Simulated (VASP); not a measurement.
# YSb (Fm-3m) in VASP: a series of runs, part 2 of 2

VASP 6.6.1. Earlier steps stand in the parts before.

### Step 5. Single point, PBEsol

This run uses another cell than the first one, of 30.39 Å³/atom.

The input, INCAR:

```
PREC = Accurate
ENCUT = 500
EDIFF = 1E-6
ISMEAR = -1
SIGMA = 0.1
LREAL = False
LASPH = True
NELM = 120
ALGO = Normal
ISIF = 2
LWAVE = False
LCHARG = False
GGA = PS
NBANDS = 15
GGA_COMPAT = False
```

The input, KPOINTS:

```
Automatic mesh
0
Gamma
  8 8 8
```

The input, POSCAR:

```
YSb
1.0
    0.0000000000      3.1205796724      3.1205796724
    3.1205796724      0.0000000000      3.1205796724
    3.1205796724      3.1205796724      0.0000000000
Y Sb
1 1
Direct
    0.5000000000      0.5000000000      0.5000000000
    0.0000000000      0.0000000000      0.0000000000
```

Potentials or basis: VASP PAW PBE potentials, release 64 (Y_sv, Sb).

Command:

```sh
$ cat potpaw_PBE.64/Y_sv/POTCAR potpaw_PBE.64/Sb/POTCAR > POTCAR
$ mpirun -np 1 vasp_std > vasp.out
```

OUTCAR:

```text
PREC = Accurate
   ENCUT = 500
   EDIFF = 1E-6
   ISMEAR = -1
   LREAL = False
   LASPH = True
   NELM = 120
   ISIF = 2
   GGA = PS

 ion  position               nearest neighbor table
   1  0.500  0.500  0.500-   2 3.12   2 3.12   2 3.12   2 3.12   2 3.12   2 3.12
   2  0.000  0.000  0.000-   1 3.12   1 3.12   1 3.12   1 3.12   1 3.12   1 3.12

  LATTYP: Found a face centered cubic cell.
 ALAT       =     6.2411593448

  Lattice vectors:

 A1 = (   0.0000000000,   3.1205796724,   3.1205796724)
 A2 = (   3.1205796724,   0.0000000000,   3.1205796724)
 A3 = (   3.1205796724,   3.1205796724,   0.0000000000)

Analysis of symmetry for initial positions (statically):
=====================================================================
 Subroutine PRICEL returns:
 Original cell was already a primitive cell.

 Routine SETGRP: Setting up the symmetry group for a
 face centered cubic supercell.

 Subroutine GETGRP returns: Found 48 space group operations
 (whereof 48 operations were pure point group operations)
 out of a pool of 48 trial point group operations.

The static configuration has the point symmetry O_h .

Analysis of symmetry for dynamics (positions and initial velocities):
=====================================================================
 Subroutine PRICEL returns:
 Original cell was already a primitive cell.

 Routine SETGRP: Setting up the symmetry group for a
 face centered cubic supercell.

 Subroutine GETGRP returns: Found 48 space group operations
 (whereof 48 operations were pure point group operations)
 out of a pool of 48 trial point group operations.

The dynamic configuration has the point symmetry O_h .

 Subroutine INISYM returns: Found 48 space group operations
 (whereof 48 operations are pure point group operations),
 and found     1 'primitive' translations

----------------------------------------------------------------------------------------

                                     Primitive cell

  volume of cell :      60.7765

  direct lattice vectors                    reciprocal lattice vectors
     0.000000000  3.120579672  3.120579672    -0.160226641  0.160226641  0.160226641
     3.120579672  0.000000000  3.120579672     0.160226641 -0.160226641  0.160226641
     3.120579672  3.120579672  0.000000000     0.160226641  0.160226641 -0.160226641

  length of vectors
     4.413166095  4.413166095  4.413166095     0.277520684  0.277520684  0.277520684

  position of ions in fractional coordinates (direct lattice)
     0.500000000  0.500000000  0.500000000
     0.000000000  0.000000000  0.000000000

  ion indices of the primitive-cell ions
   primitive index   ion index
                 1           1
                 2           2

----------------------------------------------------------------------------------------

 KPOINTS: Automatic mesh

Automatic generation of k-mesh.
 Grid dimensions read from file:
 generate k-points for:    8    8    8

 Generating k-lattice:

  Cartesian coordinates                     Fractional coordinates (reciprocal lattice)
    -0.020028330  0.020028330  0.020028330     0.125000000  0.000000000  0.000000000
     0.020028330 -0.020028330  0.020028330     0.000000000  0.125000000  0.000000000
     0.020028330  0.020028330 -0.020028330     0.000000000  0.000000000  0.125000000
[... 40 lines left out ...]
   number of dos      NEDOS =    301   number of ions     NIONS =      2
   total plane-waves  NPLWV =  32768
   dimension x,y,z NGX =    32 NGY =   32 NGZ =   32
   dimension x,y,z NGXF=    64 NGYF=   64 NGZF=   64
   ions per type =               1   1
   NGX,Y,Z   is equivalent  to a cutoff of  12.05, 12.05, 12.05 a.u.
   NGXF,Y,Z  is equivalent  to a cutoff of  24.11, 24.11, 24.11 a.u.
 SYSTEM =  unknown system
   PREC   = accura    normal or accurate (medium, high low for compatibility)
   ISTART =      0    job   : 0-new  1-cont  2-samecut
   ICHARG =      2    charge: 1-file 2-atom 10-const
   ISPIN  =      1    spin polarized calculation?
   LNONCOLLINEAR =      F non collinear calculations
   LSORBIT =      F    spin-orbit coupling
   LASPH  =      T    aspherical Exc in radial PAW
   ENCUT  =  500.0 eV  36.75 Ry    6.06 a.u.   8.05  8.05  8.05*2*pi/ulx,y,z
   NELM   =    120;   NELMIN=  2; NELMDL= -5     # of ELM steps
   EDIFF  = 0.1E-05   stopping-criterion for ELM
   LREAL  =      F    real-space projection
   EDIFFG = 0.1E-04   stopping-criterion for IOM
   NSW    =      0    number of steps for IOM
   IBRION =     -1    ionic relax: 0-MD 1-quasi-New 2-CG
   NFREE  =      0    steps in history (QN), initial steepest desc. (CG)
   ISIF   =      2    stress and relaxation
   ISYM   =      2    0-nonsym 1-usesym 2-fastsym
   POTIM  = 0.5000    time-step for ionic-motion
   TEBEG  =    0.0;   TEEND  =   0.0 temperature during run
   PSTRESS=    0.0 pullay stress
   NELECT =      16.0000    total number of electrons
   NUPDOWN=      -1.0000    fix difference up-down
   EMIN   =  10.00;   EMAX   =-10.00  energy-range for DOS
   EFERMI =   0.00;   METHOD = LEGACY
   ISMEAR =    -1;   SIGMA  =   0.10  broadening in eV -4-tet -1-fermi 0-gaus
   EFERMI_NEDOS =   21; number of points for ismear=-14 and -15
   IALGO  =     38    algorithm
   IMIX   =      4    mixing-type and parameters
     AMIX     =   0.40;   BMIX     =  1.00
     AMIX_MAG =   1.60;   BMIX_MAG =  1.00
  volume/ion in A,a.u.               =      30.39       205.07
  Fermi-wavevector in a.u.,A,eV,Ry     =   1.049227  1.982752 14.978351  1.100878
  Thomas-Fermi vector in A             =   2.184181
   LORBIT       =      0    0 simple, 1 ext, 2 COOP (PROOUT), +10 PAW based schemes
   GGA     = PS    functional components
   LHFCALC =     F    Hartree Fock is set to
   AEXX    =    0.0000 exact exchange contribution
   IVDW    =     0    specifies the selected vdW correction
   LEPSILON=     F    determine dielectric tensor
   LRPA    =     F    only Hartree local field effects (RPA)
 non-spin polarized calculation
  energy-cutoff  :      500.00
  volume of cell :       60.78
 maximum number of plane-waves:      1572
   NGX = 17   NGY = 17   NGZ = 17

 number of electron      16.0000000 magnetization

 Free energy of the ion-electron system (eV)
  ---------------------------------------------------
  ext. energy  EPLUGINS =         0.00000000
  ---------------------------------------------------
  free energy    TOTEN  =       -13.74427785 eV

  energy without entropy =      -13.73371145  energy(sigma->0) =      -13.73899465

 E-fermi :   4.8050     XC(G=0):  -9.6875

 val. band max:        4.7679646704   @ k =   0.1250   0.1250   0.0000
 cond. band min:       4.9918514162   @ k =   0.2500   0.2500   0.0000
 fundamental gap:      0.2238867458
 Fermi energy:         4.8050096801

 k-point     1 :       0.0000    0.0000    0.0000
  band No.  band energies     occupation
      1     -38.0862      2.00000
      2     -18.0582      2.00000
      3     -18.0582      2.00000
      4     -18.0582      2.00000
      5      -4.9614      2.00000
      6       5.5077      0.00177
      7       5.5077      0.00177
      8       5.5077      0.00177
      9       5.8744      0.00005
     10       5.8744      0.00005
     11       5.8744      0.00005
     12       6.4608      0.00000
     13       6.4608      0.00000
     14       8.4471      0.00000
[... 401 lines left out ...]
      2     -18.1338      2.00000
      3     -18.0862      2.00000
      4     -18.0710      2.00000
      5      -3.5996      2.00000
      6       1.2366      2.00000
      7       2.7173      2.00000
      8       3.1557      2.00000
      9       7.0631      0.00000
     10       7.1233      0.00000
     11       7.8684      0.00000
     12       9.0902      0.00000
     13       9.2531      0.00000
     14      10.3159      0.00000
     15      12.6373      0.00000

 [... further k-points ...]

------------------------ aborting loop because EDIFF is reached ----------------------------------------

  FORCE on cell =-STRESS in cart. coord.  units (eV):
  Direction    XX          YY          ZZ          XY          YZ          ZX
  --------------------------------------------------------------------------------------
  -------------------------------------------------------------------------------------
  Total       -1.2968977     -1.2968977     -1.2968977      0.0000000      0.0000000     -0.0000000
  in kB      -34.1885338    -34.1885338    -34.1885338      0.0000000      0.0000000     -0.0000000
  external PRESSURE =     -34.1885338 kB  Pullay stress =       0.0000000 kB

 VOLUME and BASIS-vectors are now :
 -----------------------------------------------------------------------------
  energy-cutoff  :      500.00
  volume of cell :       60.78
      direct lattice vectors                 reciprocal lattice vectors
     0.000000000  3.120579672  3.120579672    -0.160226641  0.160226641  0.160226641
     3.120579672  0.000000000  3.120579672     0.160226641 -0.160226641  0.160226641
     3.120579672  3.120579672  0.000000000     0.160226641  0.160226641 -0.160226641

 POSITION                                       TOTAL-FORCE (eV/Angst)
 -----------------------------------------------------------------------------------
      3.12058      3.12058      3.12058        -0.000000     -0.000000     -0.000000
      0.00000      0.00000      0.00000         0.000000      0.000000      0.000000
 -----------------------------------------------------------------------------------
    total drift:                               -0.000000     -0.000000      0.000000

  FREE ENERGIE OF THE ION-ELECTRON SYSTEM (eV)
  ---------------------------------------------------
  free  energy   TOTEN  =       -13.7442778520 eV

  energy  without entropy=      -13.7337114476  energy(sigma->0) =      -13.73899465
```

stdout:

```text
POSCAR found type information on POSCAR Y Sb
 POSCAR found :  2 types and       2 ions
 scaLAPACK will be used
 -----------------------------------------------------------------------------
|                                                                             |
|                                                                             |
|     You enforced a specific xc type in the INCAR file but a different       |
|     I HOPE YOU KNOW WHAT YOU ARE DOING!                                     |
|                                                                             |
 -----------------------------------------------------------------------------

 LDA part: xc-table for (Slater+PW92), standard interpolation
 POSCAR, INCAR and KPOINTS ok, starting setup
 FFT: planning ... GRIDC
 FFT: planning ... GRID_SOFT
 FFT: planning ... GRID
 WAVECAR not read
 entering main loop
```

Run time: 45 s. Hardware: 1 thread of Intel Xeon 8259CL, shared host; peak memory 0.2 GiB.

What came out:

```yaml
Free_energy: -13.7443 eV
Pressure: -3.4 GPa
Band_gap_on_the_k_mesh: zero (bands 8 and 9 overlap by 1.13 eV)
```

Caveat: the cell stands under tension; the PAW data sets were made with another functional, which shifts forces and pressure a little; spin-orbit coupling is left out, which moves the levels of the heavy elements.

### Step 6. Single point, PBEsol

This run uses another cell than the first one, of 31.13 Å³/atom.

The input, INCAR:

```
SYSTEM = YSb
ALGO = Normal
EDIFF = 1E-6
ENCUT = 500
GGA = PS
GGA_COMPAT = .False.
ISIF = 2
ISMEAR = -1
LASPH = .True.
LCHARG = .False.
LREAL = .False.
LWAVE = .False.
NBANDS = 15
NELM = 120
PREC = Accurate
SIGMA = 0.1
```

The input, KPOINTS:

```
k-points
0
Gamma
  8 8 8
  0 0 0
```

The input, POSCAR:

```
YSb
1.0
    0.0000000000      3.1457467243      3.1457467243
    3.1457467243      0.0000000000      3.1457467243
    3.1457467243      3.1457467243      0.0000000000
Y Sb
1 1
Direct
    0.5000000000      0.5000000000      0.5000000000
    0.0000000000      0.0000000000      0.0000000000
```

Potentials or basis: VASP PAW PBE potentials, release 64 (Y_sv, Sb).

Command:

```sh
$ cat potpaw_PBE.64/Y_sv/POTCAR potpaw_PBE.64/Sb/POTCAR > POTCAR
$ mpirun -np 1 vasp_std > vasp.out
```

Wall time 44 s (1 thread of Intel Xeon 8259CL, shared host); peak memory 0.2 GiB.

The run converged. Its results:

| Quantity | Value |
| --- | --- |
| Free energy | -13.7072 eV |
| Pressure | -4.6 GPa |
| Band gap on the k mesh | zero (bands 8 and 9 overlap by 1.04 eV) |

Levels at points of the mesh, in eV from the Fermi level:
| k point | band 4 | band 5 | band 6 | band 7 | band 8 | band 9 | band 10 | band 11 | band 12 | band 13 |
| --- | --- | --- | --- | --- | --- | --- | --- | --- | --- | --- |
| (0.00, 0.00, 0.00) | -22.95 | -9.68 | 0.66 | 0.66 | 0.66 | 1.07 | 1.07 | 1.07 | 1.62 | 1.62 |
| (0.50, 0.00, 0.00) | -22.95 | -8.35 | -4.06 | -1.70 | -1.70 | 2.74 | 2.74 | 2.95 | 3.21 | 5.84 |
| (0.50, 0.50, 0.00) | -22.98 | -8.59 | -2.83 | -0.76 | -0.76 | -0.38 | 2.39 | 2.60 | 3.35 | 3.35 |

Caveat: the cell stands under tension; the PAW data sets were made with another functional, which shifts forces and pressure a little; spin-orbit coupling is left out, which moves the levels of the heavy elements.

### Step 7. Overview

```csv
cell,gap on the mesh (eV),pressure (GPa)
"a = 4.303 Å, angles 60.0°, 2 atoms",none,1.1
"a = 4.340 Å, angles 60.0°, 2 atoms",none,-0.6
"a = 4.377 Å, angles 60.0°, 2 atoms",none,-2.1
"a = 4.413 Å, angles 60.0°, 2 atoms",none,-3.4
"a = 4.449 Å, angles 60.0°, 2 atoms",none,-4.6
```

Alike in all rows: task single point; level PBEsol; potentials or basis VASP PAW PBE potentials, release 64 (Y_sv, Sb); no spin polarisation; k mesh 8 × 8 × 8; cutoff (eV) 500; smearing fermi-dirac 0.1 eV.

Caveats: the PAW data sets were made with another functional, which shifts forces and pressure a little; spin-orbit coupling is left out, which moves the levels of the heavy elements; the cell stands under tension (at least some runs).

Absolute energies hang on the potentials; compare differences alone.

The gap in the log of VASP goes by the Fermi energy; the results here count the filled bands.